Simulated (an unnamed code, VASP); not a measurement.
**Cross-check of Si54BC54 (start site: B_i (void)) between VASP and the unnamed code**

Wanted: the spread between two codes on one cell, functional and k mesh. Of the first pair: The structure shown is the start of the unnamed-code relaxation below; VASP solves that cell, so the two are compared at the walk's first step.

Main program and level: unnamed code; plane waves, with VASP 6.6.1 beside it; r2SCAN.

### 1. The structure

The cell holds 109 atoms: 54 Si, 54 C and 1 B. Its edges and angles: a = 9.236 Å, b = 9.236 Å, c = 15.108 Å, α = 90.0°, β = 90.0°, γ = 120.0°. It derives from SiC (SiC (P6_3mc)). Nearest the centre at fractional (0.111, 0.222, 0.437): B109 at 0.05 Å, Si29 at 1.98 Å, C80 at 2.00 Å, C56 at 2.00 Å, Si5 at 2.01 Å, C62 at 2.03 Å, Si11 at 2.03 Å, Si38 at 2.33 Å. The cell carries charge +1.

### 2. The unnamed code: relaxation, r2SCAN

The unnamed code runs on its PAW soft_1 files.

The two programs are compared at the cell with which this relaxation starts, whose forces are those of its first step.

Input file input.yaml:

```yaml
crystal:
  lattice:
    - [9.23599493, 0.0, 0.0]
    - [-4.61799746, 7.99860624, 0.0]
    - [0.0, 0.0, 15.1078644]
  atoms:
    - { symbol: Si, position: [0.11111111, 0.22222222, 0.8329854] }
    - { symbol: Si, position: [0.22222222, 0.11111111, 0.3329854] }
    - { symbol: Si, position: [0.22222222, 0.11111111, 0.66650102] }
    - { symbol: Si, position: [0.11111111, 0.22222222, 0.16650102] }
    - { symbol: Si, position: [0.0, 0.0, 0.49972248] }
[... 2 atom lines left out ...]
    - { symbol: C, position: [0.0, 0.0, 0.37436694] }
    - { symbol: C, position: [0.11111111, 0.22222222, 0.70799668] }
[... 1 atom line left out ...]
    - { symbol: C, position: [0.22222222, 0.11111111, 0.54152848] }
[... 2 atom lines left out ...]
    - { symbol: Si, position: [0.22222222, 0.44444444, 0.3329854] }
[... 2 atom lines left out ...]
    - { symbol: Si, position: [0.0, 0.33333333, 0.49972248] }
[... 2 atom lines left out ...]
    - { symbol: C, position: [0.0, 0.33333333, 0.37436694] }
[... 2 atom lines left out ...]
    - { symbol: C, position: [0.22222222, 0.44444444, 0.54152848] }
[... 2 atom lines left out ...]
    - { symbol: Si, position: [0.22222222, 0.77777778, 0.3329854] }
    - { symbol: Si, position: [0.22222222, 0.77777778, 0.66650102] }
[... 1 atom line left out ...]
    - { symbol: Si, position: [0.0, 0.66666667, 0.49972248] }
[... 2 atom lines left out ...]
    - { symbol: C, position: [0.0, 0.66666667, 0.37436694] }
[... 2 atom lines left out ...]
    - { symbol: C, position: [0.22222222, 0.77777778, 0.54152848] }
[... 2 atom lines left out ...]
    - { symbol: Si, position: [0.55555556, 0.11111111, 0.3329854] }
    - { symbol: Si, position: [0.55555556, 0.11111111, 0.66650102] }
[... 1 atom line left out ...]
    - { symbol: Si, position: [0.33333333, 0.0, 0.49972248] }
[... 2 atom lines left out ...]
    - { symbol: C, position: [0.33333333, 0.0, 0.37436694] }
    - { symbol: C, position: [0.44444444, 0.22222222, 0.70799668] }
[... 1 atom line left out ...]
    - { symbol: C, position: [0.55555556, 0.11111111, 0.54152848] }
[... 2 atom lines left out ...]
    - { symbol: Si, position: [0.55555556, 0.44444444, 0.3329854] }
[... 2 atom lines left out ...]
    - { symbol: Si, position: [0.33333333, 0.33333333, 0.49972248] }
[... 2 atom lines left out ...]
    - { symbol: C, position: [0.33333333, 0.33333333, 0.37436694] }
    - { symbol: C, position: [0.44444444, 0.55555556, 0.70799668] }
    - { symbol: C, position: [0.55555556, 0.44444444, 0.20799668] }
    - { symbol: C, position: [0.55555556, 0.44444444, 0.54152848] }
[... 2 atom lines left out ...]
    - { symbol: Si, position: [0.55555556, 0.77777778, 0.3329854] }
[... 1 atom line left out ...]
    - { symbol: Si, position: [0.44444444, 0.88888889, 0.16650102] }
    - { symbol: Si, position: [0.33333333, 0.66666667, 0.49972248] }
[... 2 atom lines left out ...]
    - { symbol: C, position: [0.33333333, 0.66666667, 0.37436694] }
[... 5 atom lines left out ...]
    - { symbol: Si, position: [0.88888889, 0.11111111, 0.3329854] }
[... 5 atom lines left out ...]
    - { symbol: C, position: [0.66666667, 0.0, 0.37436694] }
[... 1 atom line left out ...]
    - { symbol: C, position: [0.88888889, 0.11111111, 0.20799668] }
    - { symbol: C, position: [0.88888889, 0.11111111, 0.54152848] }
[... 2 atom lines left out ...]
    - { symbol: Si, position: [0.88888889, 0.44444444, 0.3329854] }
[... 5 atom lines left out ...]
    - { symbol: C, position: [0.66666667, 0.33333333, 0.37436694] }
[... 1 atom line left out ...]
    - { symbol: C, position: [0.88888889, 0.44444444, 0.20799668] }
    - { symbol: C, position: [0.88888889, 0.44444444, 0.54152848] }
[... 2 atom lines left out ...]
    - { symbol: Si, position: [0.88888889, 0.77777778, 0.3329854] }
[... 2 atom lines left out ...]
    - { symbol: Si, position: [0.66666667, 0.66666667, 0.49972248] }
[... 2 atom lines left out ...]
    - { symbol: C, position: [0.66666667, 0.66666667, 0.37436694] }
[... 2 atom lines left out ...]
    - { symbol: C, position: [0.88888889, 0.77777778, 0.54152848] }
[... 1 atom line left out ...]
    - { symbol: B, position: [0.111111, 0.222222, 0.437048] }
  host:
    repeats: [3, 3, 1]
    atoms:
      - { symbol: Si, position: [0.33333333, 0.66666667, 0.8329854] }
      - { symbol: Si, position: [0.66666667, 0.33333333, 0.3329854] }
      # ... 10 more atoms of the perfect host
total_charge: 1
basis:
  ecutwfc: 500
  xc_grid: 2
hamiltonian:
  xc: r2scan
  pseudopotentials: { kind: paw, paw: { folder: soft_1 } }
kpoints:
  mp_grid: { grid: [1, 1, 1], shift: [0.25, 0.25, 0.25] }
scf:
  occupations: { method: fixed }
  max_iter: 80
output:
  forces: true
  charged_corrections:
    epsilon: [7.09, 7.09, 7.35]
    static_epsilon: [10.43, 10.43, 10.95]
    defect_position: [0.111111, 0.222222, 0.437048]
relax:
  f_tol: 0.02
  max_steps: 80
  random_displacement: { amplitude: 0.05, seed: 582 }
checkpoint:
  write: "../qp1.relax.run"
  compress: false
  write_wavefunctions: true
  write_every: 100000
```

Command:

```console
dft run input.yaml --threads 4 --pin off --max-ram 15073MiB --backend cpu --events-out ev --progress --plain --runs-dir out
```

Numbers of over 12 decimals in the logs are rounded to 6 here.

What it wrote:

```text
Engine: dft, aarch64-unknown-linux-gnu
Pseudopotentials: kind: paw
Pseudopotential: Si, paw, valence charge 4, recommended cutoff 500 eV (meta_gga), soft_1/Si.paw
Pseudopotential: C, paw, valence charge 4, recommended cutoff 500 eV (meta_gga), soft_1/C.paw
Pseudopotential: B, paw, valence charge 3, recommended cutoff 500 eV (meta_gga), soft_1/B.paw
Functional definition: r2SCAN
  parameter k0 = 0.174
  parameter k1 = 0.065
  parameter a1 = 4.9479
  exchange = r2scan_x(k0 = k0, k1 = k1, a1 = a1)
  correlation = r2scan_c
Crystal: 109 atoms, lattice volume = 1116.095 Å³
Basis set: ecut = 500 eV, 28399 PW (Γ), exchange–correlation on 144×144×240 points (8 copies of the dense FFT grid, shifted against one another)
Bands: 326, of which v1, the nominal top of the filled ones, is band 217 counted from 1 (216 counted from 0)
Symmetry: 1 space group operations
k-points: 1
Non-local potential: Si, projectors of the file, l = 0: 2, l = 1: 2, l = 2: 1
Non-local potential: C, projectors of the file, l = 0: 2, l = 1: 2, l = 2: 1
Non-local potential: B, projectors of the file, l = 0: 2, l = 1: 2, l = 2: 1
PAW form: soft (Blöchl's): semilocal exchange-correlation on the pseudo side does not see the compensation charge
PAW frozen core: Si, regenerated for the run's functional (the file was generated under x = pbe(κ = 0.804, μ = 0.219515), c = pbe(β = 0.066725))
PAW frozen core: C, regenerated for the run's functional (the file was generated under x = pbe(κ = 0.804, μ = 0.219515), c = pbe(β = 0.066725))
PAW frozen core: B, regenerated for the run's functional (the file was generated under x = pbe(κ = 0.804, μ = 0.219515), c = pbe(β = 0.066725))
PAW one-centre angular grid: Si, 302 points (default); XC on 160 Gauss nodes
PAW one-centre angular grid: C, 302 points (default); XC on 219 of its mesh's 2255 points in the sphere
PAW one-centre angular grid: B, 302 points (default); XC on 223 of its mesh's 2233 points in the sphere
Initial density: superposition of atomic densities (chi_scale 0.1, normalization cell, long waves kept (reshape's long-wave potential 0.07 eV rms))
Initial wavefunctions: pseudopotential atomic-orbital guess
Functional: x = r2scan, c = r2scan; τ floored in thin density (d = 2e-4 eV/Å³)
SCF iter   1: F=—  HF=-48351.194695 eV  |F-HF|=—  |Δ(HF+E_count)|=         —  Δρ=1.33e-1  dr2=2.45e2  dr2_τ=2.75e1  ethr=3.10e-3  ⟨swp⟩=5.0  Hψ=1121  notcnv=0  defer=107
preconditioner: auto → Resta (q_TF=auto, 2.331 Å⁻¹)  ε∞=3.9  [insulator: Δε(μ)=2.621 eV  Ē_g=13.628 eV  n_scr=244 (ndim 8)  ℏωp=23.2 eV  f_vac=0.000  ε∞_Penn≈3.9]
SCF iter   2: F=—  HF=-48290.096103 eV  |F-HF|=—  |Δ(HF+E_count)|=    6.11e1  Δρ=4.90e-2  dr2=2.53e1  dr2_τ=2.80e0  ethr=3.10e-3  ⟨swp⟩=3.0  Hψ=686  notcnv=0  defer=104
SCF iter   3: F=—  HF=-48291.514629 eV  |F-HF|=—  |Δ(HF+E_count)|=    1.42e0  Δρ=1.87e-2  dr2=2.60e0  dr2_τ=8.90e-2  ethr=3.10e-3  ⟨swp⟩=3.0  Hψ=501  notcnv=0  defer=106
SCF iter   4: F=—  HF=-48292.021377 eV  |F-HF|=—  |Δ(HF+E_count)|=   5.07e-1  Δρ=1.85e-3  dr2=3.95e-2  dr2_τ=4.86e-3  ethr=6.00e-4  ⟨swp⟩=3.0  Hψ=444  notcnv=0  defer=107
SCF iter   5: F=—  HF=-48292.023498 eV  |F-HF|=—  |Δ(HF+E_count)|=   2.12e-3  Δρ=5.62e-4  dr2=3.09e-3  dr2_τ=2.31e-4  ethr=9.10e-6  ⟨swp⟩=3.0  Hψ=447  notcnv=0  defer=107
SCF iter   6: F=—  HF=-48292.024060 eV  |F-HF|=—  |Δ(HF+E_count)|=   5.62e-4  Δρ=1.40e-4  dr2=3.07e-4  dr2_τ=2.03e-5  ethr=7.12e-7  ⟨swp⟩=2.0  Hψ=491  notcnv=0  defer=107
SCF iter   7: F=—  HF=-48292.024083 eV  |F-HF|=—  |Δ(HF+E_count)|=   2.30e-5  Δρ=4.15e-5  dr2=2.86e-5  dr2_τ=1.81e-6  ethr=7.07e-8  ⟨swp⟩=2.0  Hψ=442  notcnv=0  defer=107
SCF iter   8: F=-48292.024083 eV  HF=-48292.024083 eV  |F-HF|=7.53e-7  |Δ(HF+E_count)|=   5.00e-7  Δρ=1.24e-5  dr2=2.20e-6  dr2_τ=1.46e-7  ethr=2.30e-9  ⟨swp⟩=5.0  Hψ=928  notcnv=0
SCF 1 converged in 8 iterations: F = -48292.024083 eV  dr2 = 2.20e-6
  greatest PAW one-centre occupation: 0.671 electrons in one spin orbital (limit 2), on the C atom at site 7 (counted from 0), in its partial waves of l = 0
relax step   1: F+E_penalty+E_count = -48292.02408254 eV  Δ(F+E_penalty+E_count) = +0.000e0 eV  max|allowed force component| = 3.389e0 eV/Å  Δτ_max = 0.0000 Å  (8 SCF iters, dr2 threshold 1.00e-5 eV, accepted)
Initial density: handed on by an earlier stage of this run
Initial wavefunctions: those handed on with the density
iter 1 solved again at ethr=2.25e-4 eV; its pass at ethr=3.10e-3 eV (dr2=9.78e-1 eV) is discarded
SCF iter   1: F=—  HF=-48296.059753 eV  |F-HF|=—  |Δ(HF+E_count)|=         —  Δρ=8.15e-3  dr2=9.86e-1  dr2_τ=7.29e-1  ethr=2.25e-4  ⟨swp⟩=1.0  Hψ=1147  notcnv=0  defer=103
preconditioner: auto → Resta (q_TF=auto, 2.331 Å⁻¹)  ε∞=4.3  [insulator: Δε(μ)=1.905 eV  Ē_g=12.840 eV  n_scr=244 (ndim 8)  ℏωp=23.2 eV  f_vac=0.000  ε∞_Penn≈4.3]
[...]
- { symbol: Si, position: [0.111567, 0.222198, 0.165279] }
    - { symbol: Si, position: [0.00455044, 0.00915029, 0.503278] }
    - { symbol: Si, position: [0.000840576, -0.000620306, 0.999435] }
    - { symbol: C, position: [0.00119049, -0.000755906, 0.875005] }
    - { symbol: C, position: [0.00466561, 0.00989103, 0.375055] }
    - { symbol: C, position: [0.111909, 0.221899, 0.709081] }
    - { symbol: C, position: [0.222858, 0.110886, 0.206233] }
    - { symbol: C, position: [0.225011, 0.108945, 0.545106] }
    - { symbol: C, position: [0.111855, 0.221981, 0.041705] }
    - { symbol: Si, position: [0.111719, 0.555108, 0.833629] }
    - { symbol: Si, position: [0.229394, 0.458445, 0.327460] }
    - { symbol: Si, position: [0.223484, 0.445827, 0.669037] }
    - { symbol: Si, position: [0.111240, 0.556716, 0.165036] }
    - { symbol: Si, position: [0.0044512, 0.329464, 0.503433] }
    - { symbol: Si, position: [0.000796208, 0.332978, 0.999421] }
    - { symbol: C, position: [0.00116861, 0.332602, 0.874990] }
    - { symbol: C, position: [0.00486072, 0.329016, 0.375587] }
    - { symbol: C, position: [0.111403, 0.555540, 0.709285] }
    - { symbol: C, position: [0.222975, 0.445474, 0.206208] }
    - { symbol: C, position: [0.224840, 0.449691, 0.545346] }
    - { symbol: C, position: [0.111709, 0.555471, 0.041465] }
    - { symbol: Si, position: [0.111814, 0.887951, 0.833649] }
    - { symbol: Si, position: [0.222309, 0.778343, 0.332997] }
    - { symbol: Si, position: [0.222653, 0.777568, 0.667588] }
    - { symbol: Si, position: [0.111197, 0.887225, 0.165065] }
    - { symbol: Si, position: [-8.271797007158854e-5, 0.666886, 0.501955] }
    - { symbol: Si, position: [0.000485416, 0.666057, 0.999391] }
    - { symbol: C, position: [0.000717648, 0.665698, 0.875098] }
    - { symbol: C, position: [0.000680846, 0.667596, 0.375202] }
    - { symbol: C, position: [0.111624, 0.887943, 0.709353] }
    - { symbol: C, position: [0.222626, 0.777985, 0.208372] }
    - { symbol: C, position: [0.222804, 0.778031, 0.542085] }
    - { symbol: C, position: [0.111816, 0.888396, 0.041487] }
    - { symbol: Si, position: [0.445809, 0.221945, 0.833654] }
    - { symbol: Si, position: [0.555538, 0.111532, 0.332996] }
    - { symbol: Si, position: [0.556283, 0.111198, 0.667586] }
    - { symbol: Si, position: [0.446517, 0.222549, 0.165064] }
    - { symbol: Si, position: [0.333868, 6.029916320006106e-5, 0.502320] }
    - { symbol: Si, position: [0.334406, -0.000601815, 0.999421] }
    - { symbol: C, position: [0.334567, -0.000790248, 0.874906] }
    - { symbol: C, position: [0.334183, -0.00026149, 0.375562] }
    - { symbol: C, position: [0.445879, 0.222190, 0.709340] }
    - { symbol: C, position: [0.555805, 0.111161, 0.208380] }
    - { symbol: C, position: [0.555924, 0.111098, 0.542086] }
    - { symbol: C, position: [0.445442, 0.222037, 0.041475] }
    - { symbol: Si, position: [0.445782, 0.555085, 0.833625] }
    - { symbol: Si, position: [0.556730, 0.445243, 0.332262] }
    - { symbol: Si, position: [0.555952, 0.443999, 0.667277] }
[...]
- { symbol: Si, position: [0.666992, 0.333976, 0.501949] }
    - { symbol: Si, position: [0.667713, 0.333260, 0.999390] }
[...]
- { symbol: C, position: [0.890086, 0.443782, 0.541843] }
    - { symbol: C, position: [0.778378, 0.555323, 0.042191] }
    - { symbol: Si, position: [0.778668, 0.888000, 0.833624] }
    - { symbol: Si, position: [0.888622, 0.777082, 0.332255] }
    - { symbol: Si, position: [0.889787, 0.777827, 0.667283] }
    - { symbol: Si, position: [0.777179, 0.887249, 0.165064] }
    - { symbol: Si, position: [0.667187, 0.666676, 0.501857] }
    - { symbol: Si, position: [0.667689, 0.666073, 0.999374] }
    - { symbol: C, position: [0.667999, 0.665846, 0.875094] }
    - { symbol: C, position: [0.666268, 0.667630, 0.375214] }
    - { symbol: C, position: [0.778348, 0.887923, 0.709280] }
    - { symbol: C, position: [0.889696, 0.778547, 0.208242] }
    - { symbol: C, position: [0.890993, 0.780386, 0.542057] }
    - { symbol: C, position: [0.778367, 0.888381, 0.041488] }
    - { symbol: B, position: [0.111332, 0.222786, 0.404037] }
```

The job ended after 3.4 min (4 threads of Arm Neoverse V2, shared host; peak memory 3 GiB).

### 3. VASP: single point, r2SCAN, start cell, pair 1

The same cell, functional and mesh now go to VASP, with its own data sets.

Lines of VASP's logs that name or quote its potential files are left out.

Input file INCAR:

```
SYSTEM = Si54BC54
PREC = Accurate
ENCUT = 580
EDIFF = 1E-06
NELM = 120
ISMEAR = 0
SIGMA = 0.01
LREAL = Auto
ALGO = Normal
METAGGA = R2SCAN
LASPH = .TRUE.
NELECT = 434
NBANDS = 296
LORBIT = 11
LWAVE = .FALSE.
LCHARG = .FALSE.
ISIF = 2
ISYM = 0
GGA_COMPAT = .FALSE.
EFERMI = MIDGAP
LMIXTAU = .TRUE.
NCORE = 2
```

Input file POSCAR:

```
Si54BC54
1.0
    9.2359949282      0.0000000000      0.0000000000
   -4.6179974641      7.9986062370      0.0000000000
    0.0000000000      0.0000000000     15.1078644027
Si C B
54 54 1
Direct
    0.1079267537      0.2166432437      0.8344586411
    0.2170564328      0.1057729278      0.3321880490
    0.2207925305      0.1057399220      0.6680100331
    0.1118487008      0.2197967931      0.1693086416
    0.0057670252      0.0007947635      0.4997315834
[... 2 atom lines left out ...]
    0.2269329107      0.4488439478      0.3312046539
    0.2164976314      0.4394690645      0.6661871415
[... 1 atom line left out ...]
    0.0022114142      0.3392694827      0.4987940585
[... 2 atom lines left out ...]
    0.2232267708      0.7740208502      0.3310129656
[... 2 atom lines left out ...]
    0.9963883623      0.6651385057      0.5024183960
[... 2 atom lines left out ...]
    0.5534050521      0.1091237616      0.3360424653
[... 2 atom lines left out ...]
    0.3280945375      0.9999167355      0.5006477950
[... 2 atom lines left out ...]
    0.5533238652      0.4382768568      0.3331250444
    0.5506482617      0.4386779266      0.6661830376
[... 1 atom line left out ...]
    0.3283535501      0.3340570745      0.5000995375
[... 2 atom lines left out ...]
    0.5615009913      0.7819407300      0.3322673454
[... 2 atom lines left out ...]
    0.3355679068      0.6653341648      0.4970186917
[... 2 atom lines left out ...]
    0.8949149027      0.1137888243      0.3338413601
    0.8878073508      0.1136072927      0.6638218171
[... 1 atom line left out ...]
    0.6676714407      0.9983570888      0.5027141360
[... 2 atom lines left out ...]
    0.8907335954      0.4494480530      0.3310426852
    0.8884539311      0.4389105922      0.6659205254
[... 1 atom line left out ...]
    0.6658403004      0.3348424614      0.5027852248
[... 2 atom lines left out ...]
    0.8949003054      0.7818249598      0.3336321313
[... 2 atom lines left out ...]
    0.6647536586      0.6659450212      0.4965750155
[... 2 atom lines left out ...]
    0.0044284370      0.0040359531      0.3723137070
    0.1147517437      0.2229679706      0.7053877845
    0.2254057309      0.1083049939      0.2089368766
    0.2232920752      0.1169098681      0.5410020756
[... 2 atom lines left out ...]
    0.9952902117      0.3328201090      0.3762291512
[... 1 atom line left out ...]
    0.2267619146      0.4457789138      0.2057946059
    0.2245553296      0.4418819848      0.5435852336
[... 2 atom lines left out ...]
    0.9953933371      0.6621304816      0.3761393304
[... 5 atom lines left out ...]
    0.3389033836      0.0051017638      0.3748676086
[... 5 atom lines left out ...]
    0.3340860476      0.3337561471      0.3776522510
[... 1 atom line left out ...]
    0.5503879365      0.4417798420      0.2098582510
    0.5598292822      0.4433528661      0.5429206128
[... 2 atom lines left out ...]
    0.3378817137      0.6691952124      0.3766319215
[... 5 atom lines left out ...]
    0.6677876035      0.0057620039      0.3750664455
[... 1 atom line left out ...]
    0.8931362720      0.1171880415      0.2077608665
    0.8910065309      0.1151704400      0.5440446632
[... 2 atom lines left out ...]
    0.6695036829      0.3386755042      0.3760825388
[... 2 atom lines left out ...]
    0.8905126235      0.4400461650      0.5417904068
[... 2 atom lines left out ...]
    0.6626785432      0.6687068774      0.3737248925
[... 2 atom lines left out ...]
    0.8884753606      0.7728572725      0.5431412264
[... 1 atom line left out ...]
    0.1068156423      0.2228486998      0.4353435949
```

Input file KPOINTS:

```
Points of the shifted mesh
1
Reciprocal
 0.2500000000  0.2500000000  0.2500000000 1
```

The projector-augmented-wave data sets are Si, C and B (PBE family, release 64).

Command:

```console
mpirun -np 8 vasp_std
```

What it wrote:

```text
[banner, memory and clock lines left out]
running    8 mpi-ranks, on    1 nodes
[...]
|                                                                             |
|               ----> ADVICE to this user running VASP <----                  |
|                                                                             |
|     You enforced a specific xc type in the INCAR file but a different       |
|     [... a line on the potential file left out ...]
|     I HOPE YOU KNOW WHAT YOU ARE DOING!                                     |
|                                                                             |

 LDA part: xc-table for (None), standard interpolation
 POSCAR, INCAR and KPOINTS ok, starting setup
[...]
entering main loop
       N       E                     dE             d eps       ncg     rms          rms(c)
DAV:   1     0.121968305473E+04    0.12197E+04   -0.21867E+05   592   0.150E+03
DAV:   2    -0.104575021563E+04   -0.22654E+04   -0.21386E+04   720   0.257E+02
DAV:   3    -0.120959901022E+04   -0.16385E+03   -0.16196E+03   728   0.635E+01
DAV:   4    -0.121334135621E+04   -0.37423E+01   -0.37266E+01   728   0.104E+01
DAV:   5    -0.121343685371E+04   -0.95497E-01   -0.95369E-01   728   0.157E+00BRMIX: very serious problems
 the old and the new charge density differ
 old charge density:   435.00000 new  434.00000
    0.676E+01
DAV:   6    -0.111179119582E+04    0.10165E+03   -0.28766E+02   688   0.233E+01    0.378E+01
DAV:   7    -0.105285571976E+04    0.58935E+02   -0.22633E+01   736   0.850E+00    0.151E+01
DAV:   8    -0.110598826564E+04   -0.53133E+02   -0.13654E+01   624   0.764E+00    0.107E+01
DAV:   9    -0.107770132036E+04    0.28287E+02   -0.41648E+00   624   0.435E+00    0.493E+00
[...]
DAV:  25    -0.105332221730E+04   -0.59658E-04   -0.11569E-05   688   0.812E-03    0.525E-02
DAV:  26    -0.105332223153E+04   -0.14227E-04   -0.44295E-06   600   0.445E-03    0.459E-02
DAV:  27    -0.105332223100E+04    0.52727E-06   -0.91032E-06   696   0.543E-03
   1 F= -.10533222E+04 E0= -.10533222E+04  d E =0.000000E+00
```

OUTCAR, selected parts (step 3):

```text
  FREE ENERGIE OF THE ION-ELECTRON SYSTEM (eV)
  ---------------------------------------------------
  free  energy   TOTEN  =     -1053.3222309996 eV

  energy  without entropy=    -1053.3222309996  energy(sigma->0) =    -1053.32223100
```

The cell is charged against a uniform background.

The run ends at a pressure of -0.16 GPa, with forces up to 4.1 eV/Å.

[end of part 1 of 2]

[Lines on the potential files, build, host, timing and source positions are cut from VASP's logs without a mark.]

[Logs are printed without paths, hosts, clocks, repeated set-up lines and the standing remarks that a program may print on its own settings, such as how far it seeks lower states.]

[Hosts, paths, dates, database ids (printed as entryN), source tags and the programs' standing remarks are cut or masked in the printed files.]

[VASP runs that did not converge can be left out without a line of their own.]
